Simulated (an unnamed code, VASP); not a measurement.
## SiO2 in two plane-wave programs

One calculation is typed for both programs; each brings its own data sets and cutoff. How far apart do they land?

Method: plane waves, with VASP 6.6.1 beside it; single point at PBEsol, in the unnamed code.

### Step 1. Set-up

The cell holds 72 atoms: 24 Si and 48 O. Cell: a = 9.696 Å, b = 9.696 Å, c = 10.676 Å, α = 90.0°, β = 90.0°, γ = 120.0°. It derives from SiO2.

### Step 2. VASP: single point, PBEsol

A single point gives forces, pressure and levels at one fixed geometry, so differences don't come from the geometry; what else differs is listed under the comparison.

Lines of VASP's logs that name or quote its potential files are left out.

The input, INCAR:

```
SYSTEM = SiO2
PREC = Normal
ENCUT = 400
EDIFF = 1E-05
NELM = 120
ISMEAR = 0
SIGMA = 0.05
LREAL = Auto
ALGO = Fast
GGA = PS
NBANDS = 248
LORBIT = 11
LWAVE = .FALSE.
LCHARG = .FALSE.
NCORE = 8
```

The input, POSCAR:

```
SiO2
1.0
    9.6956839660      0.0000000000      0.0000000000
   -4.8478419832      8.3967086218      0.0000000000
    0.0000000000      0.0000000000     10.6757805244
Si O
24 48
Direct
    0.2349076362      0.0000000000      0.3333333334
    0.2349076362      0.0000000000      0.8333333334
    0.2349076362      0.5000000000      0.3333333334
    0.2349076362      0.5000000000      0.8333333334
    0.7349076363      0.0000000000      0.3333333334
    0.7349076363      0.0000000000      0.8333333334
    0.7349076362      0.5000000000      0.3333333334
    0.7349076362      0.5000000000      0.8333333334
    0.2650923638      0.2650923638      0.0000000000
    0.2650923638      0.2650923638      0.5000000000
    0.2650923638      0.7650923638      0.0000000000
    0.2650923638      0.7650923638      0.5000000000
    0.7650923638      0.2650923638      0.0000000000
    0.7650923638      0.2650923638      0.5000000000
    0.7650923638      0.7650923638      0.0000000000
    0.7650923638      0.7650923638      0.5000000000
    0.0000000000      0.2349076363      0.1666666666
    0.0000000000      0.2349076363      0.6666666666
    0.0000000000      0.7349076362      0.1666666666
    0.0000000000      0.7349076362      0.6666666666
    0.5000000000      0.2349076363      0.1666666666
    0.5000000000      0.2349076363      0.6666666666
    0.5000000000      0.7349076362      0.1666666666
    0.5000000000      0.7349076362      0.6666666666
    0.3659522304      0.0722798524      0.2256736172
    0.3659522304      0.0722798524      0.7256736172
    0.3659522304      0.5722798524      0.2256736172
    0.3659522304      0.5722798524      0.7256736172
    0.8659522304      0.0722798524      0.2256736172
    0.8659522304      0.0722798524      0.7256736172
    0.8659522304      0.5722798524      0.2256736172
    0.8659522304      0.5722798524      0.7256736172
    0.4277201476      0.2936723780      0.0590069505
    0.4277201476      0.2936723780      0.5590069505
    0.4277201476      0.7936723780      0.0590069505
    0.4277201476      0.7936723780      0.5590069505
    0.9277201476      0.2936723780      0.0590069505
    0.9277201476      0.2936723780      0.5590069505
    0.9277201476      0.7936723780      0.0590069505
    0.9277201476      0.7936723780      0.5590069505
    0.2063276220      0.1340477696      0.3923402838
    0.2063276220      0.1340477696      0.8923402838
    0.2063276220      0.6340477696      0.3923402838
    0.2063276220      0.6340477696      0.8923402838
    0.7063276220      0.1340477696      0.3923402838
    0.7063276220      0.1340477696      0.8923402838
    0.7063276220      0.6340477696      0.3923402838
    0.7063276220      0.6340477696      0.8923402838
    0.1340477696      0.2063276220      0.1076597162
    0.1340477696      0.2063276220      0.6076597162
    0.1340477696      0.7063276220      0.1076597162
    0.1340477696      0.7063276220      0.6076597162
    0.6340477696      0.2063276220      0.1076597162
    0.6340477696      0.2063276220      0.6076597162
    0.6340477696      0.7063276220      0.1076597162
    0.6340477696      0.7063276220      0.6076597162
    0.2936723780      0.4277201476      0.4409930495
    0.2936723780      0.4277201476      0.9409930495
    0.2936723780      0.9277201476      0.4409930495
    0.2936723780      0.9277201476      0.9409930495
    0.7936723780      0.4277201476      0.4409930495
    0.7936723780      0.4277201476      0.9409930495
    0.7936723780      0.9277201476      0.4409930495
    0.7936723780      0.9277201476      0.9409930495
    0.0722798524      0.3659522304      0.2743263828
    0.0722798524      0.3659522304      0.7743263828
    0.0722798524      0.8659522304      0.2743263828
    0.0722798524      0.8659522304      0.7743263828
    0.5722798524      0.3659522304      0.2743263828
    0.5722798524      0.3659522304      0.7743263828
    0.5722798524      0.8659522304      0.2743263828
    0.5722798524      0.8659522304      0.7743263828
```

The input, KPOINTS:

```
Automatic mesh
0
Gamma
2 2 1
0 0 0
```

The projector-augmented-wave data sets are Si and O (PBE family, release 64).

Run with:

```sh
$ mpirun -np 8 vasp_std
```

Numbers of over 12 decimals in the logs are rounded to 6 here.

The program printed:

```text
[banner, memory and clock lines left out]
running    8 mpi-ranks, on    1 nodes
[...]
|                                                                             |
|           W    W    AA    RRRRR   N    N  II  N    N   GGGG   !!!           |
|           W    W   A  A   R    R  NN   N  II  NN   N  G    G  !!!           |
|           W    W  A    A  R    R  N N  N  II  N N  N  G       !!!           |
|           W WW W  AAAAAA  RRRRR   N  N N  II  N  N N  G  GGG   !            |
|           WW  WW  A    A  R   R   N   NN  II  N   NN  G    G                |
|           W    W  A    A  R    R  N    N  II  N    N   GGGG   !!!           |
|                                                                             |
|     For optimal performance we recommend to set                             |
|       NCORE = 2 up to number-of-cores-per-socket                            |
|     NCORE specifies how many cores store one orbital (NPAR=cpu/NCORE).      |
|     This setting can greatly improve the performance of VASP for DFT.       |
[...]
|                                                                             |
|     You enforced a specific xc type in the INCAR file but a different       |
|     [... a line on the potential file left out ...]
|     I HOPE YOU KNOW WHAT YOU ARE DOING!                                     |
|                                                                             |

 LDA part: xc-table for (Slater+PW92), standard interpolation
 POSCAR, INCAR and KPOINTS ok, starting setup
[...]
entering main loop
       N       E                     dE             d eps       ncg     rms          rms(c)
DAV:   1     0.212634523205E+04    0.21263E+04   -0.17740E+05  1008   0.118E+03
DAV:   2    -0.496043568249E+03   -0.26224E+04   -0.25550E+04  1176   0.313E+02
DAV:   3    -0.659680977232E+03   -0.16364E+03   -0.16284E+03  1200   0.836E+01
DAV:   4    -0.662114570486E+03   -0.24336E+01   -0.24266E+01  1224   0.107E+01
[...]
RMM:  15    -0.590917813027E+03   -0.42103E-04   -0.41041E-04  1234   0.238E-02    0.258E-02
RMM:  16    -0.590917817698E+03   -0.46714E-05   -0.10550E-04  1207   0.192E-02    0.218E-02
RMM:  17    -0.590917812728E+03    0.49695E-05   -0.72728E-06   829   0.556E-03
   1 F= -.59091781E+03 E0= -.59091781E+03  d E =-.139569E-20
```

From OUTCAR (step 2):

```text
  Total       42.6768784     42.6768784     42.5563195     -0.0000000      0.0000000     -0.0000000
  in kB       78.6712512     78.6712512     78.4490110     -0.0000000      0.0000000     -0.0000000
  external PRESSURE =      78.5971711 kB  Pullay stress =       0.0000000 kB

 POSITION                                       TOTAL-FORCE (eV/Angst)
 -----------------------------------------------------------------------------------
      2.27759      0.00000      3.55859        -0.020818      0.000000     -0.000000
      2.27759      0.00000      8.89648        -0.020818      0.000000     -0.000000
     -0.14633      4.19835      3.55859        -0.020818      0.000000     -0.000000
     -0.14633      4.19835      8.89648        -0.020818      0.000000     -0.000000
      7.12543      0.00000      3.55859        -0.020818      0.000000     -0.000000
      7.12543      0.00000      8.89648        -0.020818      0.000000     -0.000000
      4.70151      4.19835      3.55859        -0.020818      0.000000     -0.000000
      4.70151      4.19835      8.89648        -0.020818      0.000000     -0.000000
      1.28513      2.22590      0.00000         0.010409      0.018029     -0.000000
      1.28513      2.22590      5.33789         0.010409      0.018029     -0.000000
     -1.13880      6.42426      0.00000         0.010409      0.018029     -0.000000
     -1.13880      6.42426      5.33789         0.010409      0.018029     -0.000000
      6.13297      2.22590      0.00000         0.010409      0.018029     -0.000000
      6.13297      2.22590      5.33789         0.010409      0.018029     -0.000000
[...]
-----------------------------------------------------------------------------------
    total drift:                               -0.000298     -0.000045     -0.000064

  FREE ENERGIE OF THE ION-ELECTRON SYSTEM (eV)
  ---------------------------------------------------
  free  energy   TOTEN  =      -590.9178127285 eV

  energy  without entropy=     -590.9178127285  energy(sigma->0) =     -590.91781273

[... 3 further parts left out ...]
[key lines of the parts left out:]
E-fermi :   1.6230
```

The gap is read on the k-mesh alone, so it is an upper bound where the band edges lie off the mesh. The PAW data sets were made with PBE, which is usual practice but a small mismatch for other functionals.

(Part 1 of 2 ends here.)

[Lines on the potential files, build, host, timing and source positions are cut from VASP's logs without a mark.]

[Logs are printed without paths, hosts, clocks, repeated set-up lines and the standing remarks that a program may print on its own settings, such as how far it seeks lower states.]

[Hosts, paths, dates, database ids (printed as entryN), source tags and the programs' standing remarks are cut or masked in the printed files.]
